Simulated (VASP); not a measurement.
# A few sheets of TlF: relaxation and electronic structure, part 2 of 3

How does a few sheets of TlF behave as a surface?

VASP 6.6.1, plane waves and PAW; the level of theory is named at each step.

So far. Step 2 (Surface relaxation): The run ended after 12 ionic steps, 0.237 eV below its first step, once the forces on the free atoms met EDIFFG = -0.03.

## Step 3: Vacuum level and density of states

Level of this step: r2SCAN; plane waves and PAW (Tl, F) (VASP).

A static run writes the electrostatic potential without exchange and correlation (LVHAR), which is flat in the vacuum and gives the level to count from. The dipole correction cancels the field that unlike faces would set up across the vacuum.

INCAR reads:

```
SYSTEM = TlF
PREC = Normal
ENCUT = 400
EDIFF = 1E-06
NELM = 120
ISMEAR = 0
SIGMA = 0.05
LREAL = .FALSE.
ALGO = Normal
METAGGA = R2SCAN
LASPH = .TRUE.
NBANDS = 31
LORBIT = 11
LWAVE = .TRUE.
LCHARG = .TRUE.
IDIPOL = 3
LDIPOL = .TRUE.
DIPOL = 0.5 0.5 0.5
LVHAR = .TRUE.
LVACPOTAV = .TRUE.
LELF = .TRUE.
NEDOS = 1500
```

POSCAR reads:

```
TlF
1.0
    3.8040000000      0.0000000000      0.0000000000
    0.0000000000      3.8040000000      0.0000000000
    0.0000000000      0.0000000000     21.1200000000
Tl F
3 3
Direct
    0.5000000000      0.5000000000      0.6315980095
    0.0000000000      0.0000000000      0.5000000000
    0.5000000000      0.5000000000      0.3684019905
    0.0000000000      0.0000000000      0.6252754493
    0.5000000000      0.5000000000      0.5000000000
    0.0000000000      0.0000000000      0.3747245507
```

KPOINTS reads:

```
Automatic mesh
0
Gamma
6 6 1
0 0 0
```

KPOINTS_OPT reads:

```
Line mode
14
Line-mode
Reciprocal
  0.50000000   0.50000000   0.00000000 M
  0.00000000   0.00000000   0.00000000 GAMMA

  0.00000000   0.00000000   0.00000000 GAMMA
  0.00000000   0.50000000   0.00000000 X

  0.00000000   0.50000000   0.00000000 X
  0.50000000   0.50000000   0.00000000 M
```

PAW data sets: Tl and F (PBE family, release 64).

Command:

```console
$ mpirun -np 2 vasp_std
```

Log:

```text
[banner, memory and clock lines left out]
running    2 mpi-ranks, on    1 nodes
 distrk:  each k-point on    2 cores,    1 groups
 distr:  one band on    1 cores,    2 groups

 POSCAR found type information on POSCAR TlF
 POSCAR found :  2 types and       6 ions
 [... a notice as in an earlier step ...]

 LDA part: xc-table for (None), standard interpolation
|                                                                             |
|           W    W    AA    RRRRR   N    N  II  N    N   GGGG   !!!           |
|           W    W   A  A   R    R  NN   N  II  NN   N  G    G  !!!           |
|           W    W  A    A  R    R  N N  N  II  N N  N  G       !!!           |
|           W WW W  AAAAAA  RRRRR   N  N N  II  N  N N  G  GGG   !            |
|           WW  WW  A    A  R   R   N   NN  II  N   NN  G    G                |
|           W    W  A    A  R    R  N    N  II  N    N   GGGG   !!!           |
|                                                                             |
|     The number of bands has been changed from the values supplied in        |
|     The orbitals not found in the WAVECAR file will be initialized with     |
|     random numbers, which is usually adequate. For correlated               |
|     calculations, however, you should redo the groundstate calculation.     |
|     I found NBANDS = 31. Now, NBANDS = 32.                                  |
|                                                                             |

 POSCAR, INCAR and KPOINTS ok, starting setup
 FFT: planning ... GRIDC
 FFT: planning ... GRID_SOFT
 FFT: planning ... GRID
 WAVECAR not read
 entering main loop
       N       E                     dE             d eps       ncg     rms          rms(c)
DAV:   1     0.157902327511E+03    0.15790E+03   -0.84731E+03   664   0.579E+02
DAV:   2    -0.129993632308E+03   -0.28790E+03   -0.26027E+03  1040   0.164E+02
DAV:   3    -0.189365996836E+03   -0.59372E+02   -0.58557E+02   816   0.966E+01
DAV:   4    -0.190855403690E+03   -0.14894E+01   -0.14888E+01   688   0.190E+01
DAV:   5    -0.190888214381E+03   -0.32811E-01   -0.32810E-01   800   0.261E+00    0.982E+00
DAV:   6    -0.179980312072E+03    0.10908E+02   -0.79001E+00   680   0.151E+01    0.262E+00
DAV:   7    -0.180116251618E+03   -0.13594E+00   -0.17634E+00   696   0.527E+00    0.276E+00
DAV:   8    -0.180331845710E+03   -0.21559E+00   -0.15986E+00   736   0.806E+00    0.363E+00
DAV:   9    -0.180062749964E+03    0.26910E+00   -0.90988E-01   680   0.590E+00    0.343E-01
DAV:  10    -0.180065893006E+03   -0.31430E-02   -0.72962E-02   680   0.108E+00    0.272E-01
DAV:  11    -0.180069244278E+03   -0.33513E-02   -0.18134E-02   696   0.854E-01    0.275E-01
DAV:  12    -0.180071198900E+03   -0.19546E-02   -0.93545E-03   680   0.567E-01    0.102E-01
DAV:  13    -0.180072790426E+03   -0.15915E-02   -0.13011E-03   672   0.182E-01    0.145E-01
DAV:  14    -0.180072981552E+03   -0.19113E-03   -0.29449E-03   656   0.310E-01    0.612E-02
DAV:  15    -0.180073249705E+03   -0.26815E-03   -0.68295E-04   680   0.146E-01    0.292E-02
DAV:  16    -0.180073484568E+03   -0.23486E-03   -0.92501E-05   704   0.522E-02    0.113E-02
DAV:  17    -0.180073638137E+03   -0.15357E-03   -0.43738E-05   688   0.385E-02    0.754E-03
DAV:  18    -0.180073765330E+03   -0.12719E-03   -0.19569E-05   728   0.302E-02    0.611E-03
DAV:  19    -0.180073801753E+03   -0.36423E-04   -0.89180E-06   672   0.215E-02    0.352E-03
DAV:  20    -0.180073851104E+03   -0.49351E-04   -0.56334E-06   712   0.179E-02    0.116E-03
DAV:  21    -0.180073875205E+03   -0.24101E-04   -0.15118E-06   624   0.937E-03    0.779E-04
DAV:  22    -0.180073872565E+03    0.26405E-05   -0.26815E-07   616   0.387E-03    0.410E-04
DAV:  23    -0.180073866379E+03    0.61854E-05   -0.35190E-07   560   0.469E-03    0.129E-04
DAV:  24    -0.180073864075E+03    0.23039E-05   -0.11012E-07   552   0.266E-03    0.797E-05
DAV:  25    -0.180073862720E+03    0.13552E-05   -0.40886E-08   528   0.163E-03    0.406E-05
DAV:  26    -0.180073862690E+03    0.30069E-07   -0.28905E-08   544   0.125E-03
|                                                                             |
|           W    W    AA    RRRRR   N    N  II  N    N   GGGG   !!!           |
|           W    W   A  A   R    R  NN   N  II  NN   N  G    G  !!!           |
|           W    W  A    A  R    R  N N  N  II  N N  N  G       !!!           |
|           W WW W  AAAAAA  RRRRR   N  N N  II  N  N N  G  GGG   !            |
|           WW  WW  A    A  R   R   N   NN  II  N   NN  G    G                |
|           W    W  A    A  R    R  N    N  II  N    N   GGGG   !!!           |
|                                                                             |
|     Did not find any points to average over, which means that no vacuum     |
|     field-free region was found. Please increase the size of  your cell     |
|     in the dimension of the dipole correction to obtain accurate            |
|     workfunction values.                                                    |
|                                                                             |

   1 F= -.18007386E+03 E0= -.18007386E+03  d E =-.244487E-12
 Start KPOINTS_OPT (optional k-point list driver)
k-point batch [1-10\42]
       N       E                     dE             ncg
DAV:   1     0.292182710714E+03   -0.63292E+04      640
DAV:   2    -0.228762490437E+04   -0.25798E+04     1040
DAV:   3    -0.285135711633E+04   -0.56373E+03      784
DAV:   4    -0.286767423143E+04   -0.16317E+02      744
DAV:   5    -0.286805587193E+04   -0.38164E+00      776
DAV:   6    -0.286806829828E+04   -0.12426E-01      752
DAV:   7    -0.286806875408E+04   -0.45580E-03      784
DAV:   8    -0.286806877199E+04   -0.17915E-04      720
DAV:   9    -0.286806877270E+04   -0.70329E-06      608
[...]
k-point batch [41-42\42]
       N       E                     dE             ncg
DAV:   1     0.695792887052E+04   -0.18052E+04      128
DAV:   2     0.638968613567E+04   -0.56824E+03      216
DAV:   3     0.627504449026E+04   -0.11464E+03      184
DAV:   4     0.627124416651E+04   -0.38003E+01      144
DAV:   5     0.627113983461E+04   -0.10433E+00      168
DAV:   6     0.627113635568E+04   -0.34789E-02      144
DAV:   7     0.627113623036E+04   -0.12532E-03      168
DAV:   8     0.627113622554E+04   -0.48166E-05      152
DAV:   9     0.627113622535E+04   -0.19073E-06      128
 writing wavefunctions
```

It took 6.8 min on 2 MPI ranks of AMD EPYC 7R43, shared host; peak memory 0.33 GiB; 14 min of CPU time.

OUTCAR, selected parts (step 3):

```text
The static configuration has the point symmetry D_4h.

 Found     10 irreducible k-points:

   k-points           NKPTS =     10   k-points in BZ     NKDIM =     10   number of bands    NBANDS=     32

   NELECT =      30.0000    total number of electrons

 dipolmoment           0.000000      0.000000     -0.000000 electrons x Angstroem

 E-fermi :  -2.4133

 k-point     1 :       0.0000    0.0000    0.0000
  band No.  band energies     occupation
    ...
     11      -5.5603      2.00000
     12      -5.5304      2.00000
     13      -5.5304      2.00000
     14      -5.0035      2.00000
     15      -4.0789      2.00000
     16       1.0314      0.00000
     17       1.1633      0.00000
     18       2.7552      0.00000
     19       3.0443      0.00000
     20       4.4196      0.00000
    ...

 k-point     2 :       0.1667    0.0000    0.0000
  band No.  band energies     occupation
    ...
     11      -5.4432      2.00000
     12      -5.4369      2.00000
     13      -4.9490      2.00000
     14      -4.5774      2.00000
     15      -3.7594      2.00000
     16       1.2028      0.00000
     17       1.2377      0.00000
     18       2.9962      0.00000
     19       3.0519      0.00000
     20       3.9868      0.00000
    ...

  Total       -3.0775539     -3.0775539     -3.5874690      0.0000000      0.0000000      0.0000000
  in kB      -16.1339729    -16.1339729    -18.8071855      0.0000000      0.0000000      0.0000000
  external PRESSURE =     -17.0250438 kB  Pullay stress =       0.0000000 kB

 POSITION                                       TOTAL-FORCE (eV/Angst)
 -----------------------------------------------------------------------------------
      1.90200      1.90200     13.33935         0.000000      0.000000     -0.001591
      0.00000      0.00000     10.56000         0.000000      0.000000      0.000000
      1.90200      1.90200      7.78065         0.000000      0.000000      0.001591
      0.00000      0.00000     13.20582        -0.000000      0.000000      0.001135
      1.90200      1.90200     10.56000         0.000000      0.000000      0.000000
      0.00000      0.00000      7.91418         0.000000      0.000000     -0.001135
 -----------------------------------------------------------------------------------
    total drift:                               -0.000000      0.000000      0.000000

  FREE ENERGIE OF THE ION-ELECTRON SYSTEM (eV)
  ---------------------------------------------------
  free  energy   TOTEN  =      -180.0738626901 eV

  energy  without entropy=     -180.0738626901  energy(sigma->0) =     -180.07386269

 vacuum level on the upper side and lower side of the slab         2.523         2.523

 total charge
# of ion       s       p       d       tot
------------------------------------------
    1        1.734   0.191   0.060   1.985
    2        1.740   0.226   0.077   2.043
    3        1.734   0.191   0.060   1.985
    4        1.782   4.349   0.000   6.131
    5        1.782   4.348   0.000   6.130
    6        1.782   4.349   0.000   6.131
--------------------------------------------------
tot         10.554  13.653   0.197  24.404

[... 6 parts as in an earlier step ...]

[... 6 further parts left out ...]
```

Numbers from this step:

| Item | Value |
| --- | --- |
| electronic cycles | 26 |
| free energy (TOTEN) | -180.0739 eV |
| Fermi energy | -2.413 eV |
| least gap on mesh and path | 2.739 eV |
| least direct gap on mesh and path | 2.739 eV |
| vacuum levels | 2.523, 2.523 eV |
| ionisation potentials of the upper and lower face | 5.174, 5.174 eV |
| electron affinities of the upper and lower face | 2.435, 2.435 eV |

Electronic bands along the path, in eV, zero at the valence-band top; v1 is the highest filled band, c1 the lowest empty one:

| point | v4 | v3 | v2 | v1 | c1 | c2 | c3 | c4 |
| --- | --- | --- | --- | --- | --- | --- | --- | --- |
| M | -2.85 | -2.48 | -1.73 | -0.93 | 4.82 | 4.82 | 5.50 | 5.50 |
| 0.46 of the way | -2.64 | -1.19 | -0.92 | -0.43 | 4.03 | 4.58 | 5.00 | 5.57 |
| Γ | -2.88 | -2.88 | -2.35 | -1.43 | 3.68 | 3.81 | 5.41 | 5.70 |
| 0.46 of the way | -2.71 | -1.91 | -1.58 | -0.84 | 3.85 | 3.99 | 5.30 | 5.76 |
| X | -2.48 | -0.38 | -0.24 | 0.00 | 2.74 | 2.89 | 3.86 | 4.89 |
| 0.54 of the way | -2.74 | -1.22 | -0.95 | -0.49 | 3.87 | 4.17 | 4.65 | 5.51 |
| M | -2.85 | -2.48 | -1.73 | -0.93 | 4.82 | 4.82 | 5.50 | 5.50 |

Of the projections kept (Tl, F), the largest for each band there; the rest of the weight can lie on other orbitals:

| point | v4 | v3 | v2 | v1 | c1 | c2 | c3 | c4 |
| --- | --- | --- | --- | --- | --- | --- | --- | --- |
| M | F 0.95 | Tl 1.00 | Tl 0.71 | Tl 0.60 | Tl 0.66 | Tl 0.66 | Tl 0.74 | Tl 0.74 |
| Γ | F 0.96 | F 0.96 | F 0.78 | F 0.57 | Tl 0.68 | Tl 0.91 | Tl 0.95 | Tl 0.83 |
| X | F 0.96 | F 0.58 | F 0.55 | F 0.54 | Tl 0.95 | Tl 0.93 | Tl 0.94 | Tl 0.88 |
| M | F 0.95 | Tl 1.00 | Tl 0.71 | Tl 0.60 | Tl 0.66 | Tl 0.66 | Tl 0.74 | Tl 0.74 |

The density of states has structure finer than the step of the table below, so its rows give means over 1 eV, whole bins alone (the curve runs from -12.0 to 10.7 eV). Peaks (eV: height): total -3.3: 15.3, -3.2: 14.3, -2.8: 23.1, 8.4: 14.9; Tl s -5.2: 5.50, -5.0: 3.37, -4.7: 3.26, -0.3: 3.51; Tl p 7.0: 5.44, 7.4: 5.07, 8.0: 7.20, 8.4: 8.90; Tl d 8.0: 1.09, 9.0: 0.812, 9.5: 1.75, 10.1: 2.68; F p -3.3: 10.00, -3.2: 9.91, -2.8: 16.9, -2.6: 8.57.

Density of states against energy, zero at the valence-band top; means over each step; values in states/eV/cell:

| energy (eV) | total | Tl s | Tl p | Tl d | F p |
| --- | --- | --- | --- | --- | --- |
| -7 | 0 | 0 | 0 | 0 | 0 |
| -6 | 0.0333 | 0.0156 | 6.8e-5 | 2.1e-4 | 0.0100 |
| -5 | 4.88 | 2.31 | 0.0603 | 0.0215 | 1.39 |
| -4 | 1.70 | 0.468 | 0.0692 | 0.00648 | 0.756 |
| -3 | 11.3 | 0.122 | 0.365 | 0.118 | 7.98 |
| -2 | 1.33 | 0.355 | 0.0272 | 0.0113 | 0.703 |
| -1 | 3.41 | 1.33 | 0.0585 | 0.0273 | 1.56 |
| 0 | 1.41 | 0.608 | 0.0177 | 0.00538 | 0.639 |
| 1 | 0 | 0 | 0 | 0 | 0 |
| 2 | 0 | 0 | 0 | 0 | 0 |
| 3 | 0.838 | 0.00863 | 0.463 | 0.00703 | 0.0343 |
| 4 | 2.97 | 0.0708 | 1.54 | 0.0430 | 0.217 |
| 5 | 3.21 | 0.0762 | 1.72 | 0.0830 | 0.327 |
| 6 | 3.12 | 0.0816 | 1.44 | 0.0871 | 0.195 |
| 7 | 5.72 | 0.0554 | 2.79 | 0.351 | 0.288 |
| 8 | 5.64 | 0.0200 | 3.11 | 0.355 | 0.213 |
| 9 | 4.26 | 0.00589 | 1.88 | 0.457 | 0.0648 |
| 10 | 4.64 | 0.0174 | 0.921 | 0.831 | 0.0404 |

Zero at the Fermi level. The planar average of the electrostatic potential by height:

| height (Å) | planar average of the electrostatic potential (eV) |
| --- | --- |
| 0 | 4.95 |
| 1 | 4.95 |
| 2 | 4.95 |
| 3 | 4.95 |
| 4 | 4.94 |
| 5 | 4.94 |
| 6 | 4.75 |
| 7 | 0.467 |
| 8 | -7.42 |
| 9 | 3.22 |
| 10 | -2.36 |
| 11 | -4.09 |
| 12 | 3.57 |
| 13 | -6.51 |
| 14 | -0.661 |
| 15 | 4.68 |
| 16 | 4.93 |
| 17 | 4.94 |
| 18 | 4.95 |
| 19 | 4.95 |
| 20 | 4.95 |
| 21 | 4.95 |

Density of states in the PAW spheres, an atom over height of the layer and energy from the Fermi level.

Ten even steps from '_' (0.00 states/eV) to '@' (3.86 states/eV), each cell a mean:
```
__________
__________
____..____
__......__
..::..::..
....__....
__________
__________
__--..--__
__@@--@@__
__======__
__________
__________
..______..
..__..__..
::..::..::
__________
__________
__________
__________
__________
__________
```
Columns: height of the layer (Å) from 7.8 to 13.3 (not evenly spaced); rows upwards: energy from the Fermi level (eV) from -7.9 to 0.5.

ELF in the ca plane at fractional y = 0.000, with atoms of Tl and F within 0.2 Å of it. It is the smooth field of the valence electrons, not physical close to the nuclei.

Ten even steps from '0' (0.00) to '9' (1.00), each cell a mean:
```
00000000000000000325777761599999614777863300
00000000000000000013677740499999513677631001
00000000000000000000233310279998301233200000
00000000000000000000000000023332100000000000
00000000000000000000000000000000000000000000
00000000000000000000000000000100000000000000
00000000000000000000011100157775200111000000
00000000000000010001456520389999401466420000
00000000000000000014788751599999614788752000
00000000000000000435876761599999615766864400
```
Columns run along c (16.0 Å, from fractional 0.00 to 0.76 of the cell), rows up along a (3.8 Å). Atoms in or near the plane, at fractional coordinates: Tl at (0.50, 0.00), F at (0.63, 0.00), F at (0.37, 0.00).

Electrostatic potential energy in the ca plane at fractional y = 0.000, with atoms of Tl and F within 0.2 Å of it. With pseudopotentials it is smooth inside the atoms' cores, unlike the true potential.

Values in eV, 6 rows by 16 columns, each cell a mean:
```
  3   3   3   3   3   3   4  -9 -12  -7 -30 -19  -2 -20   3   3
  3   3   3   3   3   3   3   3   3   0 -13  -5   2   3   3   3
  3   3   3   3   3   3   2   2   2   2   1   1   2   2   2   2
  3   3   3   3   3   3   2   2   2   1  -1   1   2   2   2   3
  3   3   3   3   3   3   3   2   1  -2 -19 -10   2   0   3   3
  3   3   3   3   3   3   4 -14 -18  -8 -32 -21  -5 -28   3   3
```
Columns run along c (16.0 Å, from fractional 0.00 to 0.76 of the cell; values clipped at the 3rd and 97th percentile), rows up along a (3.8 Å). Atoms in or near the plane, at fractional coordinates: Tl at (0.50, 0.00), F at (0.63, 0.00), F at (0.37, 0.00).

Valence density in the ca plane at fractional y = 0.000, with atoms of Tl and F within 0.2 Å of it. It is the smooth field of the valence electrons, not physical close to the nuclei.

Values in units of 1e0 e/Å³, 6 rows by 16 columns, each cell a mean:
```
0.0 0.0 0.0 0.0 0.0 0.0 0.0 2.2 2.8 0.1 0.1 0.1 0.7 4.2 0.2 0.0
0.0 0.0 0.0 0.0 0.0 0.0 0.0 0.2 0.2 0.1 0.1 0.1 0.1 0.2 0.0 0.0
0.0 0.0 0.0 0.0 0.0 0.0 0.0 0.0 0.0 0.0 0.0 0.0 0.0 0.0 0.0 0.0
0.0 0.0 0.0 0.0 0.0 0.0 0.0 0.0 0.0 0.0 0.1 0.0 0.0 0.1 0.0 0.0
0.0 0.0 0.0 0.0 0.0 0.0 0.0 0.4 0.4 0.1 0.1 0.1 0.2 0.6 0.1 0.0
0.0 0.0 0.0 0.0 0.0 0.0 0.0 3.4 4.3 0.2 0.1 0.1 1.0 6.6 0.2 0.0
```
Columns run along c (16.0 Å, from fractional 0.00 to 0.76 of the cell), rows up along a (3.8 Å). Atoms in or near the plane, at fractional coordinates: Tl at (0.50, 0.00), F at (0.63, 0.00), F at (0.37, 0.00).

The density of states holds every band computed, so its fall toward the upper end of the range is no gap.

The map of layer states is cut here 0.5 eV above the Fermi level, so it leaves out the states above that.

The vacuum level lies 5.17 eV above the highest filled level at the upper face; both faces agree, as the slab has next to no dipole.

The program found no field-free point at its default tolerance, but its printed level agrees with the flat part of the planar average.

(Continued in part 3 of 3.)

[Lines on the potential files, build, host, timing and source positions are cut from VASP's logs without a mark.]

[Logs are printed without paths, hosts, clocks, repeated set-up lines and the standing remarks that a program may print on its own settings, such as how far it seeks lower states.]

[Hosts, paths, dates, database ids (printed as entryN), source tags and the programs' standing remarks are cut or masked in the printed files.]

[In band tables of VASP the shares of atoms and orbitals are scaled to a sum of 1 inside the atoms' spheres.]

[Runs that stopped without an error message from VASP are left out.]
